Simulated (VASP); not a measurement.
# TiRh3 (Pm-3m) in VASP: single point with PBEsol+D3(BJ)

Aim: the single point of TiRh3 with PBEsol+D3(BJ).

Program: VASP 6.6.1. These are calculated values, not measurements. Logs are shortened: lines on timing, memory, paths and dates and some standing lists are left out, and cuts for length are marked.

## Step 1: The cell of the first run

The structure is cubic, space group Pm-3m (No. 221). Conventional cell: a = 3.822 Å, b = 3.822 Å, c = 3.822 Å, α = 90.00°, β = 90.00°, γ = 90.00°. Within 3.6 Å of Ti (site symmetry m-3m) lie 12 Rh at 2.70 Å. Rh (site symmetry 4/mmm) has 4 Ti at 2.70 Å and 8 Rh at 2.70 Å within 3.6 Å.

## Step 2: Single point, PBEsol+D3(BJ)

INCAR reads:

```
PREC = Accurate ; ENCUT = 500
EDIFF = 1E-6 ; ISMEAR = 1
SIGMA = 0.1 ; LREAL = False
LASPH = True ; NELM = 120
ALGO = Normal ; ISIF = 2
LWAVE = False ; LCHARG = False
GGA = PS ; IVDW = 12
NBANDS = 36 ; GGA_COMPAT = False
```

KPOINTS reads:

```
Automatic mesh
0
Gamma
  5 5 5
```

POSCAR reads:

```
TiRh3
1.0
    3.8220000000      0.0000000000      0.0000000000
    0.0000000000      3.8220000000      0.0000000000
    0.0000000000      0.0000000000      3.8220000000
Ti Rh
1 3
Direct
    0.0000000000      0.0000000000      0.0000000000
    0.0000000000      0.5000000000      0.5000000000
    0.5000000000      0.0000000000      0.5000000000
    0.5000000000      0.5000000000      0.0000000000
```

Potentials or basis: VASP PAW PBE potentials, release 64 (Ti_sv, Rh_pv).

Command:

```console
> cat potpaw_PBE.64/Ti_sv/POTCAR potpaw_PBE.64/Rh_pv/POTCAR > POTCAR
> mpirun -np 1 vasp_std > vasp.out
```

OUTCAR:

```text
PREC = Accurate
   ENCUT = 500
   EDIFF = 1E-6
   ISMEAR = 1
   LREAL = False
   LASPH = True
   NELM = 120
   ISIF = 2
   GGA = PS
   IVDW = 12
 IVDW          = 12

 ion  position               nearest neighbor table
   1  0.000  0.000  0.000-   2 2.70   3 2.70   4 2.70   2 2.70   3 2.70   2 2.70   4 2.70   2 2.70
                             3 2.70   4 2.70   3 2.70   4 2.70
   2  0.000  0.500  0.500-   1 2.70   3 2.70   4 2.70   1 2.70   4 2.70   1 2.70   3 2.70   1 2.70
                             3 2.70   4 2.70   4 2.70   3 2.70
   3  0.500  0.000  0.500-   1 2.70   2 2.70   4 2.70   1 2.70   4 2.70   2 2.70   4 2.70   4 2.70
                             1 2.70   2 2.70   1 2.70   2 2.70
   4  0.500  0.500  0.000-   1 2.70   2 2.70   3 2.70   2 2.70   3 2.70   1 2.70   3 2.70   3 2.70
                             1 2.70   2 2.70   2 2.70   1 2.70

  LATTYP: Found a simple cubic cell.
 ALAT       =     3.8220000000

  Lattice vectors:

 A1 = (   3.8220000000,   0.0000000000,   0.0000000000)
 A2 = (   0.0000000000,   3.8220000000,   0.0000000000)
 A3 = (   0.0000000000,   0.0000000000,   3.8220000000)

Analysis of symmetry for initial positions (statically):
=====================================================================
 Subroutine PRICEL returns:
 Original cell was already a primitive cell.

 Routine SETGRP: Setting up the symmetry group for a
 simple cubic supercell.

 Subroutine GETGRP returns: Found 48 space group operations
 (whereof 48 operations were pure point group operations)
 out of a pool of 48 trial point group operations.

The static configuration has the point symmetry O_h .

Analysis of symmetry for dynamics (positions and initial velocities):
=====================================================================
 Subroutine PRICEL returns:
 Original cell was already a primitive cell.

 Routine SETGRP: Setting up the symmetry group for a
 simple cubic supercell.

 Subroutine GETGRP returns: Found 48 space group operations
 (whereof 48 operations were pure point group operations)
 out of a pool of 48 trial point group operations.

The dynamic configuration has the point symmetry O_h .

 Subroutine INISYM returns: Found 48 space group operations
 (whereof 48 operations are pure point group operations),
 and found     1 'primitive' translations

----------------------------------------------------------------------------------------

                                     Primitive cell

  volume of cell :      55.8306

  direct lattice vectors                    reciprocal lattice vectors
     3.822000000  0.000000000  0.000000000     0.261643119  0.000000000  0.000000000
     0.000000000  3.822000000  0.000000000     0.000000000  0.261643119  0.000000000
     0.000000000  0.000000000  3.822000000     0.000000000  0.000000000  0.261643119

  length of vectors
     3.822000000  3.822000000  3.822000000     0.261643119  0.261643119  0.261643119

  position of ions in fractional coordinates (direct lattice)
     0.000000000  0.000000000  0.000000000
     0.000000000  0.500000000  0.500000000
     0.500000000  0.000000000  0.500000000
     0.500000000  0.500000000  0.000000000

  ion indices of the primitive-cell ions
   primitive index   ion index
                 1           1
                 2           2
                 3           3
                 4           4

----------------------------------------------------------------------------------------

 KPOINTS: Automatic mesh

Automatic generation of k-mesh.
 Grid dimensions read from file:
 generate k-points for:    5    5    5

 Generating k-lattice:

  Cartesian coordinates                     Fractional coordinates (reciprocal lattice)
     0.052328624  0.000000000  0.000000000     0.200000000  0.000000000  0.000000000
     0.000000000  0.052328624  0.000000000     0.000000000  0.200000000  0.000000000
     0.000000000  0.000000000  0.052328624     0.000000000  0.000000000  0.200000000

  Length of vectors
     0.052328624  0.052328624  0.052328624

  Shift w.r.t. Gamma in fractional coordinates (k-lattice)
     0.000000000  0.000000000  0.000000000

 Subroutine IBZKPT returns following result:
 ===========================================

 Found     10 irreducible k-points:

 Following reciprocal coordinates:
            Coordinates               Weight
  0.000000  0.000000  0.000000      1.000000
  0.200000  0.000000  0.000000      6.000000
  0.400000  0.000000  0.000000      6.000000
  0.200000  0.200000  0.000000     12.000000
  0.400000  0.200000  0.000000     24.000000
  0.400000  0.400000  0.000000     12.000000
  0.200000  0.200000  0.200000      8.000000
  0.400000  0.200000  0.200000     24.000000
  0.400000  0.400000  0.200000     24.000000
  0.400000  0.400000  0.400000      8.000000
   k-points           NKPTS =     10   k-points in BZ     NKDIM =     10   number of bands    NBANDS=     36
   number of dos      NEDOS =    301   number of ions     NIONS =      4
   total plane-waves  NPLWV =  21952
   dimension x,y,z NGX =    28 NGY =   28 NGZ =   28
   dimension x,y,z NGXF=    56 NGYF=   56 NGZF=   56
   ions per type =               1   3
   NGX,Y,Z   is equivalent  to a cutoff of  12.18, 12.18, 12.18 a.u.
   NGXF,Y,Z  is equivalent  to a cutoff of  24.36, 24.36, 24.36 a.u.
 SYSTEM =  unknown system
   PREC   = accura    normal or accurate (medium, high low for compatibility)
   ISTART =      0    job   : 0-new  1-cont  2-samecut
   ICHARG =      2    charge: 1-file 2-atom 10-const
   ISPIN  =      1    spin polarized calculation?
   LNONCOLLINEAR =      F non collinear calculations
   LSORBIT =      F    spin-orbit coupling
   LASPH  =      T    aspherical Exc in radial PAW
   ENCUT  =  500.0 eV  36.75 Ry    6.06 a.u.   6.97  6.97  6.97*2*pi/ulx,y,z
   NELM   =    120;   NELMIN=  2; NELMDL= -5     # of ELM steps
   EDIFF  = 0.1E-05   stopping-criterion for ELM
   LREAL  =      F    real-space projection
   EDIFFG = 0.1E-04   stopping-criterion for IOM
   NSW    =      0    number of steps for IOM
   IBRION =     -1    ionic relax: 0-MD 1-quasi-New 2-CG
   NFREE  =      0    steps in history (QN), initial steepest desc. (CG)
   ISIF   =      2    stress and relaxation
   ISYM   =      2    0-nonsym 1-usesym 2-fastsym
   POTIM  = 0.5000    time-step for ionic-motion
   TEBEG  =    0.0;   TEEND  =   0.0 temperature during run
   PSTRESS=    0.0 pullay stress
   NELECT =      57.0000    total number of electrons
   NUPDOWN=      -1.0000    fix difference up-down
   EMIN   =  10.00;   EMAX   =-10.00  energy-range for DOS
   EFERMI =   0.00;   METHOD = LEGACY
   ISMEAR =     1;   SIGMA  =   0.10  broadening in eV -4-tet -1-fermi 0-gaus
   EFERMI_NEDOS =   21; number of points for ismear=-14 and -15
   IALGO  =     38    algorithm
   IMIX   =      4    mixing-type and parameters
     AMIX     =   0.40;   BMIX     =  1.00
     AMIX_MAG =   1.60;   BMIX_MAG =  1.00
  volume/ion in A,a.u.               =      13.96        94.19
  Fermi-wavevector in a.u.,A,eV,Ry     =   1.648450  3.115119 36.972298  2.717387
  Thomas-Fermi vector in A             =   2.737737
   LORBIT       =      0    0 simple, 1 ext, 2 COOP (PROOUT), +10 PAW based schemes
   GGA     = PS    functional components
   LHFCALC =     F    Hartree Fock is set to
   AEXX    =    0.0000 exact exchange contribution
   IVDW    =    12    specifies the selected vdW correction
   LEPSILON=     F    determine dielectric tensor
   LRPA    =     F    only Hartree local field effects (RPA)
 non-spin polarized calculation
 Methfessel and Paxton  Order N= 1 SIGMA  =   0.10
  energy-cutoff  :      500.00
  volume of cell :       55.83
 maximum number of plane-waves:      1423
 NGX is ok and might be reduce to    28
   NGX = 13   NGY = 13   NGZ = 13

 number of electron      57.0000050 magnetization

 Free energy of the ion-electron system (eV)
  ---------------------------------------------------
  ext. energy  EPLUGINS =         0.00000000
  ---------------------------------------------------
  free energy    TOTEN  =       -35.30916093 eV

  energy without entropy =      -35.30490771  energy(sigma->0) =      -35.30774319

 E-fermi :  11.0537     XC(G=0): -13.7749

 val. band max:       11.0398727172   @ k =   0.4000   0.2000   0.0000
 cond. band min:      11.1330589226   @ k =   0.4000   0.0000   0.0000
 fundamental gap:      0.0931862054
 Fermi energy:        11.0536637993

 k-point     1 :       0.0000    0.0000    0.0000
  band No.  band energies     occupation
      1     -45.6384      2.00000
      2     -35.4315      2.00000
      3     -35.4315      2.00000
      4     -35.4315      2.00000
      5     -35.1590      2.00000
      6     -35.1590      2.00000
[... 28 lines left out ...]
     35      14.6508      0.00000
     36      14.6508      0.00000

 k-point     2 :       0.2000    0.0000    0.0000
  band No.  band energies     occupation
      1     -45.6388      2.00000
      2     -35.4059      2.00000
      3     -35.4059      2.00000
      4     -35.3890      2.00000
      5     -35.1673      2.00000
      6     -35.1673      2.00000
[... 28 lines left out ...]
     35      14.3820      0.00000
     36      16.8925      0.00000

 k-point     3 :       0.4000    0.0000    0.0000
  band No.  band energies     occupation
      1     -45.6394      2.00000
      2     -35.3522      2.00000
      3     -35.3522      2.00000
      4     -35.2806      2.00000
      5     -35.1927      2.00000
      6     -35.1927      2.00000
[... 28 lines left out ...]
     35      14.3611      0.00000
     36      19.6443      0.00000
[... 196 lines left out ...]
 k-point     9 :       0.4000    0.4000    0.2000
  band No.  band energies     occupation
      1     -45.6378      2.00000
      2     -35.4458      2.00000
      3     -35.3839      2.00000
      4     -35.3206      2.00000
      5     -35.3052      2.00000
      6     -35.1251      2.00000
[... 28 lines left out ...]
     35      14.4251      0.00000
     36      15.4615      0.00000

 k-point    10 :       0.4000    0.4000    0.4000
  band No.  band energies     occupation
      1     -45.6364      2.00000
      2     -35.5180      2.00000
      3     -35.3910      2.00000
      4     -35.3910      2.00000
      5     -35.3900      2.00000
      6     -35.0252      2.00000
[... 28 lines left out ...]
     35      14.5233      0.00000
     36      14.5234      0.00000

------------------------ aborting loop because EDIFF is reached ----------------------------------------

 Edisp (eV)   -2.52802

 E8    (eV) :    -1.7210

  FORCE on cell =-STRESS in cart. coord.  units (eV):
  Direction    XX          YY          ZZ          XY          YZ          ZX
  --------------------------------------------------------------------------------------
  -------------------------------------------------------------------------------------
  Total      -4.12453    -4.12453    -4.12453    -0.00000    -0.00000    -0.00000
  in kB    -118.36213  -118.36213  -118.36213    -0.00000    -0.00000    -0.00000
  external pressure =     -118.36 kB  Pullay stress =        0.00 kB

 VOLUME and BASIS-vectors are now :
 -----------------------------------------------------------------------------
  energy-cutoff  :      500.00
  volume of cell :       55.83
      direct lattice vectors                 reciprocal lattice vectors
     3.822000000  0.000000000  0.000000000     0.261643119  0.000000000  0.000000000
     0.000000000  3.822000000  0.000000000     0.000000000  0.261643119  0.000000000
     0.000000000  0.000000000  3.822000000     0.000000000  0.000000000  0.261643119

 POSITION                                       TOTAL-FORCE (eV/Angst)
 -----------------------------------------------------------------------------------
      0.00000      0.00000      0.00000         0.000000      0.000000      0.000000
      0.00000      1.91100      1.91100         0.000000      0.000000      0.000000
      1.91100      0.00000      1.91100         0.000000      0.000000      0.000000
      1.91100      1.91100      0.00000         0.000000      0.000000      0.000000
 -----------------------------------------------------------------------------------
    total drift:                                0.000000      0.000000      0.000000

  FREE ENERGIE OF THE ION-ELECTRON SYSTEM (eV)
  ---------------------------------------------------
  free  energy   TOTEN  =       -37.8371774110 eV

  energy  without entropy=      -37.8329241846  energy(sigma->0) =      -37.83575967
```

Run time: 40 s. Hardware: 1 thread of Intel Xeon (Emerald Rapids), shared host; peak memory 0.17 GiB.

Results:

| Property | Result |
| --- | --- |
| Free energy | -37.8372 eV |
| Pressure | -11.8 GPa |
| Band gap on the k mesh | zero (an odd number of electrons rules out a gap without spin polarisation) |
| Dispersion energy per atom | -0.632 eV |

Caveat: three body term missing; the cell stands under tension; the PAW data sets were made with another functional, which shifts forces and pressure a little.

The gap in the log of VASP goes by the Fermi energy; the results here count the filled bands.